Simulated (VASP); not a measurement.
# HfO2 with optB86b-vdW: from relaxation to properties, part 4 of 6

Wanted: the relaxed cell of HfO2 and its properties. The start is a computed cell from the Materials Project.

VASP 6.6.1; optB86b-vdW; plane waves and PAW (Hf_pv, O).

So far, gap on the k-mesh (eV): step 2 (relaxing cell and atoms (optB86b-vdW)) 4.40; step 5 (density of states (optB86b-vdW)) 4.39.

## (6) Volume scan with optB86b-vdW

An equation of state needs energies on both sides of the minimum, all on one mesh and cutoff.

Input file INCAR:

```
SYSTEM = HfO2
PREC = Accurate
ENCUT = 520
EDIFF = 1E-06
NELM = 100
ISMEAR = 0
SIGMA = 0.05
LREAL = .FALSE.
ALGO = Normal
GGA = MK
AGGAC = 0
LUSE_VDW = .TRUE.
PARAM1 = 0.1234
PARAM2 = 1
LASPH = .TRUE.
NBANDS = 56
LORBIT = 11
LWAVE = .FALSE.
LCHARG = .FALSE.
KPAR = 8
ISIF = 2
```

Input file POSCAR:

```
HfO2
1.0
    5.1275805003      0.0000000000      0.0000000000
    0.0000000000      4.9175593312      0.0000000000
    0.0000000000      0.0000000000      4.9431242101
Hf O
4 8
Direct
    0.0333159169      0.2678275176      0.2424384740
    0.4666840831      0.2678275176      0.7424384740
    0.5333159169      0.7321724824      0.2424384740
    0.9666840831      0.7321724824      0.7424384740
    0.3688506979      0.0728755055      0.3782331882
    0.1311493021      0.0728755055      0.8782331882
    0.7354006464      0.4586941776      0.4923283378
    0.7645993536      0.4586941776      0.9923283378
    0.2645993536      0.5413058224      0.9923283378
    0.2354006464      0.5413058224      0.4923283378
    0.8688506979      0.9271244945      0.3782331882
    0.6311493021      0.9271244945      0.8782331882
```

Input file KPOINTS:

```
Automatic mesh
0
Gamma
5 5 5
0 0 0
```

Potentials, in the order of the species: Hf_pv and O (PBE family, release 64).

On the command line:

```
$ mpirun -np 8 vasp_std
```

Log:

```text
[... set-up lines as in an earlier step ...]
 entering main loop
       N       E                     dE             d eps       ncg     rms          rms(c)
DAV:   1     0.589265387815E+03    0.58927E+03   -0.50966E+04  3024   0.159E+03
DAV:   2    -0.882389791618E+02   -0.67750E+03   -0.65602E+03  3744   0.414E+02
DAV:   3    -0.121741200248E+03   -0.33502E+02   -0.33371E+02  3560   0.839E+01
DAV:   4    -0.122137597833E+03   -0.39640E+00   -0.39578E+00  3736   0.998E+00
DAV:   5    -0.122143052416E+03   -0.54546E-02   -0.54535E-02  3584   0.109E+00    0.121E+02
DAV:   6    -0.100954063006E+03    0.21189E+02   -0.10382E+02  3368   0.422E+01    0.984E+01
DAV:   7    -0.100765354605E+03    0.18871E+00   -0.49633E+00  3752   0.109E+01    0.513E+01
DAV:   8    -0.100765436576E+03   -0.81971E-04   -0.28857E-01  3496   0.312E+00    0.908E+00
DAV:   9    -0.100738820223E+03    0.26616E-01   -0.11057E-01  3456   0.168E+00    0.423E+00
DAV:  10    -0.100737588274E+03    0.12319E-02   -0.10435E-02  3728   0.517E-01    0.359E-01
DAV:  11    -0.100737737727E+03   -0.14945E-03   -0.10421E-03  3672   0.168E-01    0.563E-02
DAV:  12    -0.100737765247E+03   -0.27519E-04   -0.10389E-04  3616   0.547E-02    0.110E-01
DAV:  13    -0.100737766955E+03   -0.17082E-05   -0.37490E-05  3672   0.282E-02    0.358E-02
DAV:  14    -0.100737766662E+03    0.29259E-06   -0.37752E-06  3088   0.112E-02
   1 F= -.10073777E+03 E0= -.10073777E+03  d E =-.306853E-13
```

Wall time 65 s (8 MPI ranks of Intel Xeon 6975P-C (Granite Rapids), shared host); peak memory 5.5 GiB; 8.5 min of CPU time.

Parts of OUTCAR (step 6):

```text
   ENCUT  =  520.0 eV  38.22 Ry    6.18 a.u.   9.53  9.14  9.19*2*pi/ulx,y,z

   NELECT =      88.0000    total number of electrons

 E-fermi :   4.1340

 k-point     1 :       0.0000    0.0000    0.0000
  band No.  band energies     occupation
    ...
     40       2.9409      2.00000
     41       3.1936      2.00000
     42       3.7241      2.00000
     43       3.8454      2.00000
     44       3.8957      2.00000
     45       9.0640      0.00000
     46       9.3348      0.00000
     47       9.4325      0.00000
     48       9.9241      0.00000
     49      10.0490      0.00000
    ...

Total vdW correction in eV:     14.2116111

  Total       14.3224132     14.9549957     13.6523022      0.0000000      0.0000000      0.0000000
  in kB      184.1039730    192.2353510    175.4901943      0.0000000      0.0000000      0.0000000
  external PRESSURE =     183.9431728 kB  Pullay stress =       0.0000000 kB

 POSITION                                       TOTAL-FORCE (eV/Angst)
 -----------------------------------------------------------------------------------
      0.17083      1.31706      1.19840        -0.134369      0.206056      0.107246
      2.39296      1.31706      3.66997         0.134369      0.206056      0.107246
      2.73462      3.60050      1.19840        -0.134369     -0.206056      0.107246
      4.95675      3.60050      3.66997         0.134369     -0.206056      0.107246
      1.89131      0.35837      1.86965         0.056982      0.120517     -0.048346
      0.67248      0.35837      4.34122        -0.056982      0.120517     -0.048346
      3.77083      2.25566      2.43364         0.126820     -0.198397     -0.058901
      3.92054      2.25566      4.90520        -0.126820     -0.198397     -0.058901
      1.35675      2.66190      4.90520        -0.126820      0.198397     -0.058901
      1.20704      2.66190      2.43364         0.126820      0.198397     -0.058901
      4.45510      4.55919      1.86965         0.056982     -0.120517     -0.048346
      3.23627      4.55919      4.34122        -0.056982     -0.120517     -0.048346
 -----------------------------------------------------------------------------------
    total drift:                                0.000000      0.000000      0.001794

  FREE ENERGIE OF THE ION-ELECTRON SYSTEM (eV)
  ---------------------------------------------------
  free  energy   TOTEN  =      -100.7377666622 eV

  energy  without entropy=     -100.7377666622  energy(sigma->0) =     -100.73776666

Total vdW correction in eV:     14.2115397

[... 5 parts as in an earlier step ...]

[... 11 further parts left out ...]
```

The scan keeps the cell's shape and the fractional positions fixed.

Numbers from this step:

```yaml
bands: 56
irreducible_k_points: 27
free_energy_toten: -100.7378 eV
fermi_energy: 4.134 eV
pressure: 18.39 GPa
conduction_bottom_at_k: 0.2, 0.4, 0.4
least_direct_gap_at_k: 0, 0.4, 0
gap_on_the_k_mesh: 4.615 eV
least_direct_gap_on_the_k_mesh: 4.880 eV
```

Force by atom:

| atom | x (eV/Å) | y (eV/Å) | z (eV/Å) | size |
| --- | --- | --- | --- | --- |
| Hf1 | -0.134 | 0.206 | 0.107 | 0.268 |
| Hf2 | 0.134 | 0.206 | 0.107 | 0.268 |
| Hf3 | -0.134 | -0.206 | 0.107 | 0.268 |
| Hf4 | 0.134 | -0.206 | 0.107 | 0.268 |
| O5 | 0.057 | 0.121 | -0.048 | 0.142 |
| O6 | -0.057 | 0.121 | -0.048 | 0.142 |
| O7 | 0.127 | -0.198 | -0.059 | 0.243 |
| O8 | -0.127 | -0.198 | -0.059 | 0.243 |
| O9 | -0.127 | 0.198 | -0.059 | 0.243 |
| O10 | 0.127 | 0.198 | -0.059 | 0.243 |
| O11 | 0.057 | -0.121 | -0.048 | 0.142 |
| O12 | -0.057 | -0.121 | -0.048 | 0.142 |

The pressure here is 18.39 GPa.

## (7) Volume scan with optB86b-vdW (run 2)

INCAR is that of step 6.

Changes to POSCAR since step 6:

```diff
@@ -2,5 +2,5 @@
 1.0
-    5.1275805003      0.0000000000      0.0000000000
-    0.0000000000      4.9175593312      0.0000000000
-    0.0000000000      0.0000000000      4.9431242101
+    5.1636914118      0.0000000000      0.0000000000
+    0.0000000000      4.9521911718      0.0000000000
+    0.0000000000      0.0000000000      4.9779360909
 Hf O
```

KPOINTS is that of step 6.

On the command line:

```
$ mpirun -np 8 vasp_std
```

Log:

```text
[... set-up lines as in an earlier step ...]
 entering main loop
       N       E                     dE             d eps       ncg     rms          rms(c)
DAV:   1     0.578841600956E+03    0.57884E+03   -0.50673E+04  3024   0.159E+03
DAV:   2    -0.889399400673E+02   -0.66778E+03   -0.64812E+03  3776   0.410E+02
DAV:   3    -0.122105722301E+03   -0.33166E+02   -0.33034E+02  3552   0.831E+01
DAV:   4    -0.122509405903E+03   -0.40368E+00   -0.40305E+00  3776   0.100E+01
DAV:   5    -0.122514941531E+03   -0.55356E-02   -0.55339E-02  3640   0.109E+00    0.116E+02
DAV:   6    -0.101231779212E+03    0.21283E+02   -0.10572E+02  3424   0.420E+01    0.951E+01
DAV:   7    -0.101025584970E+03    0.20619E+00   -0.52563E+00  3728   0.111E+01    0.523E+01
DAV:   8    -0.101021801181E+03    0.37838E-02   -0.36178E-01  3480   0.346E+00    0.102E+01
DAV:   9    -0.100990518839E+03    0.31282E-01   -0.13745E-01  3448   0.185E+00    0.430E+00
DAV:  10    -0.100988970809E+03    0.15480E-02   -0.11512E-02  3768   0.540E-01    0.452E-01
DAV:  11    -0.100989148435E+03   -0.17763E-03   -0.11417E-03  3664   0.176E-01    0.770E-02
DAV:  12    -0.100989177343E+03   -0.28908E-04   -0.10225E-04  3608   0.536E-02    0.115E-01
DAV:  13    -0.100989180869E+03   -0.35261E-05   -0.42843E-05  3672   0.297E-02    0.359E-02
DAV:  14    -0.100989180686E+03    0.18289E-06   -0.45476E-06  3352   0.123E-02
   1 F= -.10098918E+03 E0= -.10098918E+03  d E =-.465622E-11
```

The job ended after 68 s (8 MPI ranks; peak memory 5.4 GiB).

Parts of OUTCAR (step 7):

```text
   ENCUT  =  520.0 eV  38.22 Ry    6.18 a.u.   9.60  9.21  9.26*2*pi/ulx,y,z

   NELECT =      88.0000    total number of electrons

 E-fermi :   3.9427

 k-point     1 :       0.0000    0.0000    0.0000
  band No.  band energies     occupation
    ...
     40       2.7790      2.00000
     41       3.0312      2.00000
     42       3.5501      2.00000
     43       3.6679      2.00000
     44       3.7324      2.00000
     45       8.8070      0.00000
     46       9.0716      0.00000
     47       9.1640      0.00000
     48       9.6379      0.00000
     49       9.7612      0.00000
    ...

Total vdW correction in eV:     14.3501683

  Total        9.2405746      9.6676203      8.8054228      0.0000000      0.0000000      0.0000000
  in kB      116.3061188    121.6811120    110.8290979      0.0000000      0.0000000      0.0000000
  external PRESSURE =     116.2721096 kB  Pullay stress =       0.0000000 kB

 POSITION                                       TOTAL-FORCE (eV/Angst)
 -----------------------------------------------------------------------------------
      0.17203      1.32633      1.20684        -0.086502      0.134763      0.068931
      2.40981      1.32633      3.69581         0.086502      0.134763      0.068931
      2.75388      3.62586      1.20684        -0.086502     -0.134763      0.068931
      4.99166      3.62586      3.69581         0.086502     -0.134763      0.068931
      1.90463      0.36089      1.88282         0.037289      0.076910     -0.032699
      0.67721      0.36089      4.37179        -0.037289      0.076910     -0.032699
      3.79738      2.27154      2.45078         0.079640     -0.128003     -0.036232
      3.94816      2.27154      4.93975        -0.079640     -0.128003     -0.036232
      1.36631      2.68065      4.93975        -0.079640      0.128003     -0.036232
      1.21554      2.68065      2.45078         0.079640      0.128003     -0.036232
      4.48648      4.59130      1.88282         0.037289     -0.076910     -0.032699
      3.25906      4.59130      4.37179        -0.037289     -0.076910     -0.032699
 -----------------------------------------------------------------------------------
    total drift:                               -0.000000      0.000000      0.000685

  FREE ENERGIE OF THE ION-ELECTRON SYSTEM (eV)
  ---------------------------------------------------
  free  energy   TOTEN  =      -100.9891806863 eV

  energy  without entropy=     -100.9891806863  energy(sigma->0) =     -100.98918069

Total vdW correction in eV:     14.3500799

[... 5 parts as in an earlier step ...]

[... 11 further parts left out ...]
```

This step gave:

- free energy (TOTEN): -100.9892 eV
- Fermi energy: 3.943 eV
- pressure: 11.63 GPa
- gap on the k-mesh: 4.542 eV
- least direct gap on the k-mesh: 4.808 eV

Force by atom:

| atom | x (eV/Å) | y (eV/Å) | z (eV/Å) | size |
| --- | --- | --- | --- | --- |
| Hf1 | -0.087 | 0.135 | 0.069 | 0.174 |
| Hf2 | 0.087 | 0.135 | 0.069 | 0.174 |
| Hf3 | -0.087 | -0.135 | 0.069 | 0.174 |
| Hf4 | 0.087 | -0.135 | 0.069 | 0.174 |
| O5 | 0.037 | 0.077 | -0.033 | 0.092 |
| O6 | -0.037 | 0.077 | -0.033 | 0.092 |
| O7 | 0.080 | -0.128 | -0.036 | 0.155 |
| O8 | -0.080 | -0.128 | -0.036 | 0.155 |
| O9 | -0.080 | 0.128 | -0.036 | 0.155 |
| O10 | 0.080 | 0.128 | -0.036 | 0.155 |
| O11 | 0.037 | -0.077 | -0.033 | 0.092 |
| O12 | -0.037 | -0.077 | -0.033 | 0.092 |

The pressure falls from 18.39 to 11.63 GPa.

The run ends at a pressure of 11.63 GPa, with forces up to 0.17 eV/Å.

## (8) Volume scan with optB86b-vdW (run 3)

INCAR is that of step 7.

Changes to POSCAR since step 7:

```diff
@@ -2,5 +2,5 @@
 1.0
-    5.1636914118      0.0000000000      0.0000000000
-    0.0000000000      4.9521911718      0.0000000000
-    0.0000000000      0.0000000000      4.9779360909
+    5.1993042021      0.0000000000      0.0000000000
+    0.0000000000      4.9863452936      0.0000000000
+    0.0000000000      0.0000000000      5.0122677695
 Hf O
```

KPOINTS is that of step 7.

On the command line:

```
$ mpirun -np 8 vasp_std
```

Log:

```text
[... set-up lines as in an earlier step ...]
 entering main loop
       N       E                     dE             d eps       ncg     rms          rms(c)
DAV:   1     0.582424162435E+03    0.58242E+03   -0.50667E+04  3024   0.159E+03
DAV:   2    -0.892320151183E+02   -0.67166E+03   -0.65025E+03  3808   0.410E+02
DAV:   3    -0.122385005026E+03   -0.33153E+02   -0.33028E+02  3560   0.829E+01
DAV:   4    -0.122789420376E+03   -0.40442E+00   -0.40376E+00  3768   0.100E+01
[...]
DAV:  12    -0.101134276714E+03   -0.31678E-04   -0.10117E-04  3640   0.531E-02    0.126E-01
DAV:  13    -0.101134281420E+03   -0.47063E-05   -0.46763E-05  3672   0.307E-02    0.372E-02
DAV:  14    -0.101134281388E+03    0.31729E-07   -0.51662E-06  3512   0.131E-02
   1 F= -.10113428E+03 E0= -.10113428E+03  d E =-.179734E-20
```

Wall time 66 s (8 MPI ranks); peak memory 5.4 GiB; 8.6 min of CPU time.

From OUTCAR (step 8):

```text
  Total        4.4881754      4.7197698      4.2711071      0.0000000      0.0000000      0.0000000
  in kB       55.3373765     58.1928410     52.6610128      0.0000000      0.0000000      0.0000000
  external PRESSURE =      55.3970768 kB  Pullay stress =       0.0000000 kB

 POSITION                                       TOTAL-FORCE (eV/Angst)
 -----------------------------------------------------------------------------------
      0.17322      1.33548      1.21517        -0.042858      0.067479      0.034068
      2.42643      1.33548      3.72130         0.042858      0.067479      0.034068
      2.77287      3.65086      1.21517        -0.042858     -0.067479      0.034068
      5.02608      3.65086      3.72130         0.042858     -0.067479      0.034068
      1.91777      0.36338      1.89581         0.019395      0.036516     -0.018357
      0.68189      0.36338      4.40194        -0.019395      0.036516     -0.018357
      3.82357      2.28721      2.46768         0.035749     -0.062484     -0.015711
      3.97538      2.28721      4.97382        -0.035749     -0.062484     -0.015711
      1.37573      2.69914      4.97382        -0.035749      0.062484     -0.015711
      1.22392      2.69914      2.46768         0.035749      0.062484     -0.015711
      4.51742      4.62296      1.89581         0.019395     -0.036516     -0.018357
      3.28154      4.62296      4.40194        -0.019395     -0.036516     -0.018357
 -----------------------------------------------------------------------------------
    total drift:                                0.000000      0.000000     -0.000548

  FREE ENERGIE OF THE ION-ELECTRON SYSTEM (eV)
  ---------------------------------------------------
  free  energy   TOTEN  =      -101.1342813880 eV

  energy  without entropy=     -101.1342813880  energy(sigma->0) =     -101.13428139

[... 1 part as in an earlier step ...]

[... 2 further parts left out ...]
[key lines of the parts left out:]
E-fermi :   3.8893
```

The pressure falls from 11.63 to 5.54 GPa.

The run ends at a pressure of 5.54 GPa, with forces up to 0.087 eV/Å.

## (9) Volume scan with optB86b-vdW (run 4)

INCAR is that of step 8.

Changes to POSCAR since step 8:

```diff
@@ -2,5 +2,5 @@
 1.0
-    5.1993042021      0.0000000000      0.0000000000
-    0.0000000000      4.9863452936      0.0000000000
-    0.0000000000      0.0000000000      5.0122677695
+    5.2344357016      0.0000000000      0.0000000000
+    0.0000000000      5.0200378379      0.0000000000
+    0.0000000000      0.0000000000      5.0461354710
 Hf O
```

KPOINTS is that of step 8.

On the command line:

```
$ mpirun -np 8 vasp_std
```

Log:

```text
[... set-up lines as in an earlier step ...]
 entering main loop
       N       E                     dE             d eps       ncg     rms          rms(c)
DAV:   1     0.579671031533E+03    0.57967E+03   -0.50594E+04  3024   0.158E+03
DAV:   2    -0.883664882256E+02   -0.66804E+03   -0.64749E+03  3776   0.407E+02
[... 5 cycles as in an earlier step ...]
DAV:   8    -0.101227793188E+03    0.17128E-01   -0.55523E-01  3472   0.420E+00    0.124E+01
[... 1 cycle as in an earlier step ...]
DAV:  10    -0.101183293176E+03    0.17705E-02   -0.12532E-02  3808   0.558E-01    0.573E-01
[... 2 cycles as in an earlier step ...]
DAV:  13    -0.101183553696E+03   -0.64031E-05   -0.52123E-05  3672   0.320E-02    0.391E-02
DAV:  14    -0.101183553831E+03   -0.13500E-06   -0.62452E-06  3512   0.144E-02
   1 F= -.10118355E+03 E0= -.10118355E+03  d E =-.638320E-18
```

The job ended after 69 s (8 MPI ranks; peak memory 5.4 GiB).

From OUTCAR (step 9):

```text
  Total        0.0392906      0.0864778      0.0266672      0.0000000      0.0000000      0.0000000
  in kB        0.4747478      1.0449118      0.3222196      0.0000000      0.0000000      0.0000000
  external PRESSURE =       0.6139597 kB  Pullay stress =       0.0000000 kB

  FREE ENERGIE OF THE ION-ELECTRON SYSTEM (eV)
  ---------------------------------------------------
  free  energy   TOTEN  =      -101.1835538306 eV

  energy  without entropy=     -101.1835538306  energy(sigma->0) =     -101.18355383

[... 3 parts as in an earlier step ...]

[... 1 further part left out ...]
[key lines of the parts left out:]
E-fermi :   3.7141
```

The pressure falls from 5.54 to 0.06 GPa.

The run ends at a pressure of 0.06 GPa, with forces up to 0.0061 eV/Å.

## (10) Volume scan with optB86b-vdW (run 5)

INCAR is that of step 9.

Changes to POSCAR since step 9:

```diff
@@ -2,5 +2,5 @@
 1.0
-    5.2344357016      0.0000000000      0.0000000000
-    0.0000000000      5.0200378379      0.0000000000
-    0.0000000000      0.0000000000      5.0461354710
+    5.2691018490      0.0000000000      0.0000000000
+    0.0000000000      5.0532840905      0.0000000000
+    0.0000000000      0.0000000000      5.0795545606
 Hf O
```

KPOINTS is that of step 9.

On the command line:

```
$ mpirun -np 8 vasp_std
```

Log:

```text
[... set-up lines as in an earlier step ...]
 entering main loop
       N       E                     dE             d eps       ncg     rms          rms(c)
DAV:   1     0.583315123799E+03    0.58332E+03   -0.50431E+04  3024   0.158E+03
DAV:   2    -0.889329575306E+02   -0.67225E+03   -0.65154E+03  3824   0.407E+02
DAV:   3    -0.122687256038E+03   -0.33754E+02   -0.33620E+02  3544   0.832E+01
DAV:   4    -0.123111251776E+03   -0.42400E+00   -0.42328E+00  3816   0.102E+01
[...]
DAV:  12    -0.101146540744E+03   -0.36107E-04   -0.10737E-04  3696   0.549E-02    0.152E-01
DAV:  13    -0.101146548662E+03   -0.79186E-05   -0.61413E-05  3680   0.344E-02    0.460E-02
DAV:  14    -0.101146549054E+03   -0.39171E-06   -0.78245E-06  3752   0.160E-02
   1 F= -.10114655E+03 E0= -.10114655E+03  d E =-.975418E-17
```

It took 72 s on 8 MPI ranks; peak memory 5.5 GiB.

From OUTCAR (step 10):

```text
  Total       -4.1257532     -4.2534953     -3.9463775      0.0000000      0.0000000      0.0000000
  in kB      -48.8740002    -50.3872442    -46.7491020      0.0000000      0.0000000      0.0000000
  external PRESSURE =     -48.6701155 kB  Pullay stress =       0.0000000 kB

 POSITION                                       TOTAL-FORCE (eV/Angst)
 -----------------------------------------------------------------------------------
      0.17554      1.35341      1.23148         0.034631     -0.053697     -0.026927
      2.45901      1.35341      3.77126        -0.034631     -0.053697     -0.026927
      2.81010      3.69988      1.23148         0.034631      0.053697     -0.026927
      5.09356      3.69988      3.77126        -0.034631      0.053697     -0.026927
      1.94351      0.36826      1.92126        -0.011718     -0.035640      0.007095
      0.69104      0.36826      4.46103         0.011718     -0.035640      0.007095
      3.87490      2.31791      2.50081        -0.043171      0.055564      0.019832
      4.02875      2.31791      5.04059         0.043171      0.055564      0.019832
      1.39420      2.73537      5.04059         0.043171     -0.055564      0.019832
      1.24035      2.73537      2.50081        -0.043171     -0.055564      0.019832
      4.57806      4.68502      1.92126        -0.011718      0.035640      0.007095
      3.32559      4.68502      4.46103         0.011718      0.035640      0.007095
 -----------------------------------------------------------------------------------
    total drift:                               -0.000000      0.000000     -0.002528

  FREE ENERGIE OF THE ION-ELECTRON SYSTEM (eV)
  ---------------------------------------------------
  free  energy   TOTEN  =      -101.1465490538 eV

  energy  without entropy=     -101.1465490538  energy(sigma->0) =     -101.14654905

[... 1 part as in an earlier step ...]

[... 2 further parts left out ...]
[key lines of the parts left out:]
E-fermi :   3.5568
```

The pressure falls from 0.06 to -4.87 GPa, so it vanishes between these two volumes.

[end of part 4 of 6]

[Lines on the potential files, build, host, timing and source positions are cut from VASP's logs without a mark.]

[Logs are printed without paths, hosts, clocks, repeated set-up lines and the standing remarks that a program may print on its own settings, such as how far it seeks lower states.]

[Hosts, paths, dates, database ids (printed as entryN), source tags and the programs' standing remarks are cut or masked in the printed files.]

[A measured line is paired with the nearest computed mode of its activity, which favours agreement.]

[In band tables of VASP the shares of atoms and orbitals are scaled to a sum of 1 inside the atoms' spheres.]
